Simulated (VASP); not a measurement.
# Ga12O19 (a cell with a defect) in VASP: a series of runs, part 2 of 2

VASP 6.6.1.

### Step 4. Single point, PBE

INCAR

```
ALGO = Normal
EDIFF = 1E-7
ENCUT = 520
GGA = PE
ISIF = 2
ISMEAR = -1
LASPH = T
LCHARG = F
LREAL = Auto
LWAVE = F
NBANDS = 156
NELECT = 272.0
NELM = 100
PREC = Accurate
SIGMA = 0.01
```

KPOINTS

```
Automatic mesh
0
Gamma
  1 1 1
  0.25 0.25 0.25
```

POSCAR

```
Ga12O19
1.0
    0.0000000000      9.2496621800      0.0000000000
   -1.3977182400      0.0000000000      5.7085775500
    6.2279771500     -1.5416103600      0.0067278600
Ga O
12 19
Direct
    0.1028559795      0.7993900448      0.6744992708
    0.2211863222      0.3381179424      0.3279653355
    0.2871440473      0.2239910479      0.8122541640
    0.0229736565      0.8238108446      0.1695795309
    0.4508843888      0.6818786256      0.6915997103
    0.5451738121      0.3269975249      0.3112833201
    0.6326330218      0.2071060982      0.8295025570
    0.3565212254      0.8031887652      0.1717703135
    0.7704986914      0.6768571240      0.7031385059
    0.8813003448      0.3416943701      0.3288103672
    0.9751018786      0.2316591691      0.8318645238
    0.6917580738      0.8091210350      0.2039020373
    0.1624253338      0.7838779957     -0.0003460879
    0.1725445149      0.3377336588      1.0260643771
    0.2922745229      0.4441892720      0.6428632204
    0.0528770648      0.6198955133      0.3673366505
    0.0377165171      0.1465803579      0.2567918927
    0.3088689805      0.8972167347      0.7056761914
    0.5035899110      0.7472079708      0.0201182835
    0.4907962105      0.2691400043      0.9925018580
    0.6029871659      0.4354668235      0.6566526857
    0.3977004915      0.5842933758      0.3483949052
    0.3848496566      0.1168034799      0.3234723420
    0.6095895461      0.8951265082      0.6822245081
    0.8244125127      0.7527164010      0.0304780250
    0.8233752366      0.2928096876      0.9996032887
    0.9182101197      0.4508642800      0.6537432829
    0.7152450364      0.5731919653      0.3554198758
    0.7148146160      0.1248489214      0.3304542655
    0.9131454746      0.9043415452      0.7255141700
    1.0956908174      1.1117964181      0.6346635573
```

The run is started by

```console
$ cat potpaw_PBE.64/Ga_d/POTCAR potpaw_PBE.64/O/POTCAR > POTCAR
$ mpirun -np 1 vasp_std > vasp.out
```

It took 2 min on 1 thread of Intel Xeon 6975P-C (Granite Rapids), shared host; peak memory 0.37 GiB.

The run converged. Its results:

```
Free energy   : -171.1682 eV
Largest force : 0.079 eV/Å
```

Forces in eV/Å, atoms in the order of the input:
```
Ga   0.014 -0.002 -0.055
Ga   0.014 -0.027  0.010
Ga   0.003  0.026  0.013
Ga   0.004  0.010  0.001
Ga   0.006 -0.017  0.014
Ga  -0.001 -0.008 -0.002
Ga  -0.007 -0.005 -0.012
Ga   0.008 -0.005 -0.007
Ga   0.007  0.012  0.017
Ga   0.010  0.031  0.005
Ga   0.016 -0.025  0.008
Ga   0.008 -0.001  0.003
O   -0.023  0.001 -0.013
O    0.011  0.008  0.035
O    0.013 -0.013  0.014
O   -0.007  0.005 -0.041
O   -0.009 -0.002 -0.009
O   -0.001  0.028 -0.002
O   -0.014  0.010 -0.006
O    0.001 -0.009  0.006
O    0.004 -0.006 -0.013
O   -0.004  0.009  0.002
O    0.019  0.004 -0.006
O   -0.024  0.001  0.008
O   -0.003 -0.011 -0.011
O    0.007  0.001  0.012
O    0.008  0.017  0.013
O   -0.008 -0.006  0.005
O    0.019  0.003 -0.008
O    0.004 -0.029 -0.002
O   -0.075  0.001  0.023
```

Levels at points of the mesh, in eV from the Fermi level:
```csv
k point,band 132,band 133,band 134,band 135,band 136,band 137,band 138,band 139,band 140,band 141
"(0.25, 0.25, 0.25)",-1.33,-1.20,-0.83,-0.61,-0.32,2.99,3.68,4.34,4.57,4.86
```

Caveat: the k points lie up to 1.10 Å⁻¹ apart; the cell carries a net charge on a neutralising background, which shifts energy and pressure; the cell is charged against a uniform background, so pressure and absolute levels hang on convention.

### Step 5. Single point, PBE

INCAR

```
  ALGO = Normal
  EDIFF = 1E-6
  ENCUT = 520
  GGA = PE
  ISIF = 2
  ISMEAR = -1
  LASPH = True
  LCHARG = True
  LELF = True
  LREAL = Auto
  LVHAR = True
  LWAVE = False
  NBANDS = 156
  NELM = 80
  PREC = Accurate
  SIGMA = 0.01
```

KPOINTS is that of step 4.

POSCAR

```
Ga12O19
1.0
    0.0000000000      9.2496621800      0.0000000000
   -1.3977182400      0.0000000000      5.7085775500
    6.2279771500     -1.5416103600      0.0067278600
Ga O
12 19
Direct
    0.1186193002      0.6649137398      0.6851457747
    0.2191931264      0.3196716901      0.3019943636
    0.3005690313      0.1925743187      0.8042536839
    0.0272968141      0.8006358459      0.1864339634
    0.4457540606      0.6786409408      0.6805137296
    0.5467773531      0.3150005145      0.3026768804
    0.6338995737      0.1969001823      0.8125190069
    0.3617200047      0.7942756992      0.1749436609
    0.7691404735      0.6640342591      0.6817301731
    0.8826255410      0.3193799665      0.3052748132
    0.9718639020      0.2215434260      0.8165015241
    0.6959123579      0.8004604758      0.1807985977
    0.1666701883      0.7353519377      0.0096760159
    0.1669626587      0.2590514611      0.9787488013
    0.2737637668      0.4265992369      0.6428033063
    0.0583010598      0.5649383456      0.3453537775
    0.0502101424      0.1222762078      0.2823262322
    0.2773554048      0.8773100766      0.6675203866
    0.5005086187      0.7407855525      0.0048152244
    0.4939782249      0.2533363154      0.9789930449
    0.6033782454      0.4285883642      0.6455721407
    0.3907621324      0.5618676598      0.3409238024
    0.3852368294      0.1089800902      0.3198482102
    0.6089560606      0.8833669602      0.6659203276
    0.8321906689      0.7402185272      0.0079355076
    0.8282454048      0.2623010103      0.9781089015
    0.9371791913      0.4428392134      0.6439568332
    0.7221397735      0.5688014641      0.3448012534
    0.7131023162      0.1189061334      0.3081445699
    0.9467713248      0.8716381666      0.7233104272
    0.9678584941      0.9831532963      0.5386533772
```

The run is started by

```console
$ cat potpaw_PBE.64/Ga_d/POTCAR potpaw_PBE.64/O/POTCAR > POTCAR
$ mpirun -np 1 vasp_std > vasp.out
```

Run time: 91 s. Hardware: 1 thread of Intel Xeon 6975P-C (Granite Rapids), shared host; peak memory 0.37 GiB.

It converged, with:

| Property | Result |
| --- | --- |
| Free energy | -181.7106 eV |
| Pressure | 4.9 GPa |
| Largest force | 0.211 eV/Å |
| Band gap on the k mesh | 3.70 eV |

Forces in eV/Å, atoms in the order of the input:
```
Ga   0.017 -0.001  0.004
Ga  -0.005  0.001 -0.002
Ga  -0.007  0.000 -0.001
Ga   0.015 -0.008  0.011
Ga   0.009 -0.001 -0.003
Ga  -0.008  0.005 -0.002
Ga  -0.003 -0.005 -0.004
Ga   0.006 -0.004  0.006
Ga   0.017  0.007  0.009
Ga  -0.002 -0.002 -0.006
Ga   0.032 -0.006  0.038
Ga   0.009  0.000  0.010
O   -0.008  0.001 -0.006
O    0.009  0.006  0.005
O    0.005  0.003 -0.008
O   -0.004  0.000  0.003
O    0.017 -0.002 -0.015
O   -0.021 -0.004  0.011
O   -0.014 -0.001 -0.007
O    0.006  0.001  0.006
O    0.005 -0.011 -0.013
O   -0.006  0.002  0.006
O    0.023 -0.001 -0.011
O   -0.023  0.005  0.013
O   -0.015  0.002 -0.007
O    0.009 -0.003  0.005
O    0.001 -0.001 -0.002
O   -0.006 -0.001  0.001
O    0.018  0.002 -0.010
O    0.121 -0.059 -0.063
O   -0.194  0.075  0.033
```

Stress tensor (GPa, compression positive):
```
 3.44  0.66 -2.61
 0.66  3.91  0.09
-2.61  0.09  7.41
```

Levels at points of the mesh, in eV from the valence-band top:
```csv
k point,band 132,band 133,band 134,band 135,band 136,band 137,band 138,band 139
"(0.25, 0.25, 0.25)",-0.75,-0.64,-0.42,0.00,3.70,3.93,4.50,4.98
```

Caveat: the k points lie up to 1.10 Å⁻¹ apart.

### Step 6. Single point, PBE

INCAR

```
SYSTEM = Ga12O19
PREC     = Accurate       ! precision mode
ENCUT    = 520            ! plane-wave cutoff, eV
EDIFF    = 1E-6           ! SCF threshold, eV
ISMEAR   = -1             ! smearing method
SIGMA    = 0.01           ! smearing width, eV
LREAL    = Auto         
LASPH    = .TRUE.         ! aspherical terms in the spheres
NELM     = 100            ! most SCF steps
ALGO     = Normal         ! electronic algorithm
ISIF     = 2              ! what is computed and relaxed
LWAVE    = .FALSE.        ! write WAVECAR
LCHARG   = .TRUE.         ! write CHGCAR
GGA      = PE             ! functional
LELF     = .TRUE.         ! ELF
LVHAR    = .TRUE.       
NBANDS   = 156            ! bands
```

KPOINTS is that of step 5.

POSCAR

```
Ga12O19
1.0
    0.0000000000      9.2496621800      0.0000000000
   -1.3977182400      0.0000000000      5.7085775500
    6.2279771500     -1.5416103600      0.0067278600
Ga O
12 19
Direct
    0.1172989630      0.6803652268      0.6945364279
    0.2307827782      0.3355999359      0.3180917797
    0.3040777416      0.1992639219      0.8190676813
    0.0280375088      0.7780057195      0.1832355311
    0.4530999739      0.6846596127      0.6970541613
    0.5541469487      0.3211379127      0.3192209108
    0.6382573904      0.2054364711      0.8247828013
    0.3660456754      0.8028398919      0.1872253177
    0.7806976770      0.6799812517      0.6977148391
    0.8812967737      0.3347672031      0.3145876549
    0.9727017969      0.1990567746      0.8133283697
    0.6993933088      0.8072181165      0.1955045370
    0.1716934323      0.7374113696      0.0216524536
    0.1677780746      0.2594059958      0.9918785057
    0.2778622680      0.4309244934      0.6550413993
    0.0627765947      0.5567747698      0.3558381656
    0.0531388582      0.1279588842      0.2764879294
    0.2867892487      0.8808453781      0.6915743271
    0.5059611046      0.7464736506      0.0207705722
    0.4994812606      0.2589907206      0.9949428230
    0.6091756542      0.4378419805      0.6588207564
    0.3965177469      0.5711260656      0.3541392583
    0.3909734447      0.1163550565      0.3337932622
    0.6146767363      0.8907089382      0.6799783665
    0.8329534140      0.7405716737      0.0209880066
    0.8332947851      0.2642731175      0.9900766164
    0.9416287867      0.4347699099      0.6544285038
    0.7261695514      0.5731278628      0.3569011979
    0.7225366337      0.1224750263      0.3322391479
    0.9496612184      0.8773865460      0.7173787691
    1.0318394619      1.0163825417      0.4609953943
```

Potentials or basis: VASP PAW PBE potentials, release 64 (Ga_d, O).

The run is started by

```console
$ cat potpaw_PBE.64/Ga_d/POTCAR potpaw_PBE.64/O/POTCAR > POTCAR
$ mpirun -np 1 vasp_std > vasp.out
```

Run time: 92 s. Hardware: 1 thread of Intel Xeon 6975P-C (Granite Rapids), shared host; peak memory 0.37 GiB.

The run converged. Its results:

```yaml
Free_energy: -181.7106 eV
Pressure: 4.9 GPa
Largest_force: 0.214 eV/Å
Band_gap_on_the_k_mesh: 3.70 eV
```

Forces in eV/Å, atoms in the order of the input:
```
Ga  -0.001 -0.001  0.006
Ga  -0.017 -0.009 -0.008
Ga  -0.010  0.002 -0.009
Ga  -0.034  0.010 -0.034
Ga   0.010 -0.002  0.005
Ga  -0.009  0.005  0.002
Ga  -0.005  0.002 -0.008
Ga   0.005  0.004  0.002
Ga   0.007  0.000  0.004
Ga  -0.015  0.002 -0.004
Ga  -0.016  0.002 -0.014
Ga   0.008 -0.004  0.000
O   -0.010  0.000 -0.007
O    0.014 -0.003  0.010
O    0.004 -0.003 -0.002
O   -0.001  0.001  0.003
O   -0.125  0.062  0.064
O   -0.018 -0.001  0.009
O   -0.007 -0.001 -0.007
O    0.014  0.000  0.006
O    0.005 -0.004 -0.006
O   -0.002  0.011  0.012
O    0.026 -0.005 -0.012
O   -0.026  0.000  0.011
O   -0.011 -0.003 -0.006
O    0.006 -0.001  0.008
O    0.004  0.002 -0.005
O   -0.002 -0.004  0.009
O    0.022  0.005 -0.013
O   -0.015  0.006  0.017
O    0.198 -0.074 -0.034
```

Stress tensor (GPa, compression positive):
```
 3.46  0.66 -2.61
 0.66  3.92  0.09
-2.61  0.09  7.41
```

Levels at points of the mesh, in eV from the valence-band top:
```tsv
k point	band 131	band 132	band 133	band 134	band 135	band 136	band 137	band 138	band 139	band 140
(0.25, 0.25, 0.25)	-0.84	-0.75	-0.64	-0.42	0.00	3.70	3.94	4.50	4.98	5.33
```

Caveat: the k points lie up to 1.10 Å⁻¹ apart.
